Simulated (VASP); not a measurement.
# Ba3Ti3H2NO9 in VASP: single point with PBE

Aim: the single point of Ba3Ti3H2NO9 with PBE.

All numbers are computed with VASP 6.6.1; they aren't measurements. Logs are shortened: lines on timing, memory, paths and dates and some standing lists are left out, and cuts for length are marked.

## 1. The cell of the first run

The cell holds a slab with vacuum, 18 atoms: a = 5.655 Å, b = 5.655 Å, c = 18.722 Å, α = 90.00°, β = 90.00°, γ = 120.00°.

## 2. Single point, PBE, collinear spin

Input file INCAR:

```
  PREC = Accurate
  ENCUT = 520
  EDIFF = 1E-7
  ISMEAR = 0
  SIGMA = 0.05
  LREAL = Auto
  LASPH = T
  NELM = 150
  ALGO = Normal
  ISIF = 2
  LWAVE = F
  LCHARG = F
  ISPIN = 2
  MAGMOM = 0 0 0 0 0 0 0.28 0.27 0.27 0 0 0 0 0 0 0 0 0
  LORBIT = 11
  LMAXMIX = 4
  GGA = PE
  NBANDS = 82
```

Input file KPOINTS:

```
Automatic mesh
0
Gamma
  2 2 1
```

Input file POSCAR:

```
Ba3Ti3H2NO9
1.0
    5.6546840000      0.0000000000      0.0000000000
   -2.8273420000      4.8971000000      0.0000000000
    0.0000000000      0.0000000000     18.7216630000
Ba Ti O N H
3 3 9 1 2
Direct
    0.0000000000      0.0000000000      0.0534141118
    0.6673830510      0.3345853668      0.1697944782
    0.3352530189      0.6701339568      0.3030977537
    0.3333332993      0.6666665986      0.1113574152
   -0.0000352496     -0.0001737763      0.2394540485
    0.6663977631      0.3325486512      0.3530699703
    0.4971000184      0.9942000368      0.0586894978
    0.0058000639      0.5029000837      0.0586894978
    0.4971000198      0.5029000837      0.0586894978
    0.1643865339      0.3283659717      0.1875543321
    0.6726962798      0.8369273652      0.1879722971
    0.1647377909      0.8369412509      0.1880358598
    0.8370937018      0.6739486635      0.3143556745
    0.3346296268      0.1729981009      0.3129137620
    0.8384059416      0.1729343897      0.3127514367
    0.6423689107      1.2860942190      0.4570592367
    0.4899274008      1.2752516796      0.4883773413
    0.7829265094      1.2789591799      0.4896545248
```

Potentials or basis: VASP PAW PBE potentials, release 64 (Ba_sv, Ti_sv, O, N, H).

Launch:

```bash
$ cat potpaw_PBE.64/Ba_sv/POTCAR potpaw_PBE.64/Ti_sv/POTCAR potpaw_PBE.64/O/POTCAR potpaw_PBE.64/N/POTCAR potpaw_PBE.64/H/POTCAR > POTCAR
$ mpirun -np 1 vasp_std > vasp.out
```

OUTCAR:

```text
PREC = Accurate
   ENCUT = 520
   EDIFF = 1E-7
   ISMEAR = 0
   LREAL = Auto
   LASPH = T
   NELM = 150
   ISIF = 2
   ISPIN = 2
   LORBIT = 11
   GGA = PE

 ion  position               nearest neighbor table
   1  0.000  0.000  0.053-   8 2.83   9 2.83   7 2.83   7 2.83   8 2.83   9 2.83  10 2.98  11 2.99
                            12 2.99   4 3.44   4 3.44   4 3.44   5 3.48   2 3.92   2 3.93   2 3.93
   2  0.667  0.335  0.170-   8 2.66   9 2.66   7 2.67  11 2.85  10 2.85  12 2.85  10 2.85  12 2.85
                            11 2.85  15 3.13  14 3.14  13 3.18   6 3.43   4 3.44   4 3.44   4 3.45
   3  0.335  0.670  0.303-  12 2.71  11 2.72  10 2.74  14 2.82  15 2.82  13 2.83  13 2.84  15 2.85
                            14 2.85   6 3.38   6 3.41   6 3.41   5 3.47   5 3.47   5 3.49   4 3.59
   4  0.333  0.667  0.111-   8 1.88   9 1.88   7 1.88  10 2.19  12 2.19  11 2.20   2 3.44   1 3.44
                             1 3.44   1 3.44   2 3.44   2 3.45   3 3.59
   5  1.000  1.000  0.239-  11 1.87  12 1.87  10 1.88  13 2.12  15 2.14  14 2.14   3 3.47   3 3.47
                             1 3.48   3 3.49   2 3.51   2 3.52   2 3.52
   6  0.666  0.333  0.353-  14 1.79  15 1.79  13 1.82  16 1.96   3 3.38   3 3.41   3 3.41   2 3.43

   7  0.497  0.994  0.059-   4 1.88   2 2.67   1 2.83   1 2.83
   8  0.006  0.503  0.059-   4 1.88   2 2.66   1 2.83   1 2.83
   9  0.497  0.503  0.059-   4 1.88   2 2.66   1 2.83   1 2.83
  10  0.164  0.328  0.188-   5 1.88   4 2.19   3 2.74   2 2.85   2 2.85   1 2.98
  11  0.673  0.837  0.188-   5 1.87   4 2.20   3 2.72   2 2.85   2 2.85   1 2.99
  12  0.165  0.837  0.188-   5 1.87   4 2.19   3 2.71   2 2.85   2 2.85   1 2.99
  13  0.837  0.674  0.314-   6 1.82   5 2.12   3 2.83   3 2.84   2 3.18
  14  0.335  0.173  0.313-   6 1.79   5 2.14   3 2.82   3 2.85   2 3.14
  15  0.838  0.173  0.313-   6 1.79   5 2.14   3 2.82   3 2.85   2 3.13
  16  0.642  0.286  0.457-  17 1.02  18 1.02   6 1.96
  17  0.490  0.275  0.488-  16 1.02
  18  0.783  0.279  0.490-  16 1.02

  LATTYP: Found a hexagonal cell.
 ALAT       =     5.6546840000
 C/A-ratio  =     3.3108239116

  Lattice vectors:

 A1 = (   5.6546840000,   0.0000000000,   0.0000000000)
 A2 = (  -2.8273420000,   4.8971000000,   0.0000000000)
 A3 = (   0.0000000000,   0.0000000000,  18.7216630000)

Analysis of symmetry for initial positions (statically):
=====================================================================
 Subroutine PRICEL returns:
 Original cell was already a primitive cell.

 Routine SETGRP: Setting up the symmetry group for a
 hexagonal supercell.

 Subroutine GETGRP returns: Found  1 space group operations
 (whereof  1 operations were pure point group operations)
 out of a pool of 24 trial point group operations.

The static configuration has the point symmetry C_1 .

Analysis of symmetry for dynamics (positions and initial velocities):
=====================================================================
 Subroutine PRICEL returns:
 Original cell was already a primitive cell.

 Routine SETGRP: Setting up the symmetry group for a
 hexagonal supercell.

 Subroutine GETGRP returns: Found  1 space group operations
 (whereof  1 operations were pure point group operations)
 out of a pool of 24 trial point group operations.

The dynamic configuration has the point symmetry C_1 .

Analysis of structural, dynamic, and magnetic symmetry:
=====================================================================
 Subroutine PRICEL returns:
 Original cell was already a primitive cell.

 Routine SETGRP: Setting up the symmetry group for a
 hexagonal supercell.

 Subroutine GETGRP returns: Found  1 space group operations
 (whereof  1 operations were pure point group operations)
 out of a pool of 24 trial point group operations.

The overall configuration has the point symmetry C_1 .

 Subroutine INISYM returns: Found  1 space group operations
 (whereof  1 operations are pure point group operations),
 and found     1 'primitive' translations

----------------------------------------------------------------------------------------

                                     Primitive cell

  volume of cell :     518.4319

  direct lattice vectors                    reciprocal lattice vectors
     5.654684000  0.000000000  0.000000000     0.176844542  0.102101244  0.000000000
[... 85 lines left out ...]
   NGX,Y,Z   is equivalent  to a cutoff of  12.35, 12.35, 12.43 a.u.
   NGXF,Y,Z  is equivalent  to a cutoff of  24.70, 24.70, 24.86 a.u.
 SYSTEM =  unknown system
   PREC   = accura    normal or accurate (medium, high low for compatibility)
   ISTART =      0    job   : 0-new  1-cont  2-samecut
   ICHARG =      2    charge: 1-file 2-atom 10-const
   ISPIN  =      2    spin polarized calculation?
   LNONCOLLINEAR =      F non collinear calculations
   LSORBIT =      F    spin-orbit coupling
   LASPH  =      T    aspherical Exc in radial PAW
   ENCUT  =  520.0 eV  38.22 Ry    6.18 a.u.  10.51 10.51 34.81*2*pi/ulx,y,z
   NELM   =    150;   NELMIN=  2; NELMDL= -5     # of ELM steps
   EDIFF  = 0.1E-06   stopping-criterion for ELM
   LREAL  =      T    real-space projection
   EDIFFG = 0.1E-05   stopping-criterion for IOM
   NSW    =      0    number of steps for IOM
   IBRION =     -1    ionic relax: 0-MD 1-quasi-New 2-CG
   NFREE  =      0    steps in history (QN), initial steepest desc. (CG)
   ISIF   =      2    stress and relaxation
   ISYM   =      2    0-nonsym 1-usesym 2-fastsym
   POTIM  = 0.5000    time-step for ionic-motion
   TEBEG  =    0.0;   TEEND  =   0.0 temperature during run
   PSTRESS=    0.0 pullay stress
   NELECT =     127.0000    total number of electrons
   NUPDOWN=      -1.0000    fix difference up-down
   EMIN   =  10.00;   EMAX   =-10.00  energy-range for DOS
   EFERMI =   0.00;   METHOD = LEGACY
   ISMEAR =     0;   SIGMA  =   0.05  broadening in eV -4-tet -1-fermi 0-gaus
   EFERMI_NEDOS =   21; number of points for ismear=-14 and -15
   IALGO  =     38    algorithm
   IMIX   =      4    mixing-type and parameters
     AMIX     =   0.40;   BMIX     =  1.00
     AMIX_MAG =   1.60;   BMIX_MAG =  1.00
  volume/ion in A,a.u.               =      28.80       194.36
  Fermi-wavevector in a.u.,A,eV,Ry     =   1.024343  1.935728 14.276308  1.049279
  Thomas-Fermi vector in A             =   2.158125
   LORBIT       =     11    0 simple, 1 ext, 2 COOP (PROOUT), +10 PAW based schemes
   GGA     = PE    functional components
   LHFCALC =     F    Hartree Fock is set to
   AEXX    =    0.0000 exact exchange contribution
   IVDW    =     0    specifies the selected vdW correction
   LEPSILON=     F    determine dielectric tensor
   LRPA    =     F    only Hartree local field effects (RPA)
 spin polarized calculation
 Gauss-broadening in eV      SIGMA  =   0.05
  energy-cutoff  :      520.00
  volume of cell :      518.43
 maximum number of plane-waves:     14049
   NGX = 21   NGY = 21   NGZ = 69

 number of electron     126.9999994 magnetization       0.9999902

 Free energy of the ion-electron system (eV)
  ---------------------------------------------------
  ext. energy  EPLUGINS =         0.00000000
  ---------------------------------------------------
  free energy    TOTEN  =      -131.17375936 eV

  energy without entropy =     -131.16198256  energy(sigma->0) =     -131.16787096

 E-fermi :  -1.5038     XC(G=0):  -5.4165

 val. band max:       -1.5115907201   @ k =   0.5000   0.0000   0.0000
 cond. band min:      -1.4489052157   @ k =   0.0000   0.0000   0.0000
 fundamental gap:      0.0626855044
 Fermi energy:        -1.5037955926

 spin component 1

 k-point     1 :       0.0000    0.0000    0.0000
  band No.  band energies     occupation
      1     -58.1181      1.00000
      2     -57.4268      1.00000
      3     -57.4052      1.00000
      4     -34.4123      1.00000
      5     -34.4011      1.00000
      6     -34.3802      1.00000
[... 301 lines left out ...]
     74       3.0772      0.00000
     75       3.3049      0.00000
 Fermi energy:        -1.5037955926

 spin component 2

 k-point     1 :       0.0000    0.0000    0.0000
  band No.  band energies     occupation
      1     -58.1227      1.00000
      2     -57.4945      1.00000
      3     -57.4068      1.00000
      4     -34.4155      1.00000
      5     -34.4049      1.00000
      6     -34.3867      1.00000
[... 301 lines left out ...]
     74       3.0778      0.00000
     75       3.3128      0.00000
 [bands above 75 left out]

------------------------ aborting loop because EDIFF is reached ----------------------------------------

  FORCE on cell =-STRESS in cart. coord.  units (eV):
  Direction    XX          YY          ZZ          XY          YZ          ZX
  --------------------------------------------------------------------------------------
  -------------------------------------------------------------------------------------
  Total        6.8774625      6.1440426     -0.0174613      0.0103632     -0.1113869     -0.0252359
  in kB       21.2543131     18.9877306     -0.0539630      0.0320268     -0.3442333     -0.0779897
  external PRESSURE =      13.3960269 kB  Pullay stress =       0.0000000 kB

 VOLUME and BASIS-vectors are now :
 -----------------------------------------------------------------------------
  energy-cutoff  :      520.00
  volume of cell :      518.43
      direct lattice vectors                 reciprocal lattice vectors
     5.654684000  0.000000000  0.000000000     0.176844542  0.102101244  0.000000000
    -2.827342000  4.897100000  0.000000000     0.000000000  0.204202487  0.000000000
     0.000000000  0.000000000 18.721663000     0.000000000  0.000000000  0.053414058

 POSITION                                       TOTAL-FORCE (eV/Angst)
 -----------------------------------------------------------------------------------
      0.00000      0.00000      1.00000         0.000844      0.015767     -0.904800
      2.82785      1.63850      3.17884         0.000536     -0.001453      0.123072
      0.00105      3.28171      5.67449        -0.000989      0.003938      0.159881
      0.00000      3.26473      2.08480        -0.003017     -0.074335     -1.467468
      2.82763      4.89625      4.48298         0.002725     -0.000510      0.100263
      2.82804      1.62852      6.61006        -0.003793      0.014604      0.125295
[... 10 lines left out ...]
      1.99215      1.34794      9.14324        -0.013454     -0.003181      0.000960
      3.63849      1.36609      9.16715         0.010928      0.001194     -0.015507
 -----------------------------------------------------------------------------------
    total drift:                               -0.002283      0.009862     -0.025896

  FREE ENERGIE OF THE ION-ELECTRON SYSTEM (eV)
  ---------------------------------------------------
  free  energy   TOTEN  =      -131.1737593593 eV

  energy  without entropy=     -131.1619825581  energy(sigma->0) =     -131.16787096

 total charge

# of ion       s       p       d       tot
------------------------------------------
    1        1.997   5.629   0.248   7.874
    2        2.010   5.645   0.340   7.995
    3        2.006   5.635   0.311   7.951
    4        2.229   6.259   1.834  10.322
    5        2.225   6.279   1.788  10.292
    6        2.272   6.305   2.049  10.626
[... 10 lines left out ...]
   17        0.638   0.084   0.000   0.722
   18        0.638   0.084   0.000   0.722
--------------------------------------------------
tot         29.396  69.415   6.570 105.381

 magnetization (x)

# of ion       s       p       d       tot
------------------------------------------
    1       -0.001   0.003  -0.008  -0.006
    2       -0.001   0.003   0.002   0.004
    3       -0.000   0.000   0.000   0.000
    4       -0.003  -0.003  -0.066  -0.073
    5       -0.000   0.001  -0.005  -0.004
    6       -0.000  -0.000  -0.002  -0.002
[... 10 lines left out ...]
   17       -0.000   0.000   0.000  -0.000
   18       -0.000   0.000   0.000  -0.000
--------------------------------------------------
tot          0.007   0.891  -0.078   0.820
```

Run time: 26 min. Hardware: 1 thread of Intel Xeon 8259CL, shared host; peak memory 0.91 GiB.

Results:

```
Free energy                                           : -131.1738 eV
Largest force                                         : 1.469 eV/Å
Band gap on the k mesh                                : zero (filled and empty bands overlap)
Net moment                                            : 1.00 μB per cell
Site moments                                          : Ba -0.01, +0.00 (each value once); Ti -0.07, -0.00 (each value once); O +0.28, +0.27, +0.03, +0.02, +0.01, +0.00 (each value once); N +0.01; H -0.00 μB
Valence electrons inside the program's atomic spheres : Ba 7.87, 8.00, 7.95; Ti 10.32, 10.29, 10.63; O 4.93, 5.03, 5.04 (each value once); N 3.90; H 0.72
```

Forces in eV/Å, atoms in the order of the input:
```
Ba   0.001  0.016 -0.905
Ba   0.001 -0.001  0.123
Ba  -0.001  0.004  0.160
Ti  -0.003 -0.074 -1.467
Ti   0.003 -0.001  0.100
Ti  -0.004  0.015  0.125
O    0.001 -1.053  0.667
O    0.933  0.557  0.685
O   -0.930  0.556  0.680
O    0.000  0.016 -0.058
O   -0.011 -0.006 -0.058
O    0.007 -0.005 -0.059
O    0.001  0.062 -0.004
O   -0.045 -0.037 -0.006
O    0.052 -0.038 -0.004
N   -0.003 -0.006  0.036
H   -0.013 -0.003  0.001
H    0.011  0.001 -0.016
```

Caveat: the k points lie up to 0.64 Å⁻¹ apart; there is no dipole correction, which matters where the two faces differ; spin-orbit coupling is left out, which moves the levels of the heavy elements; semilocal functionals often make such compounds metallic where correlation or magnetic order opens a gap, which also shifts bond lengths.

The gap in the log of VASP goes by the Fermi energy; the results here count the filled bands.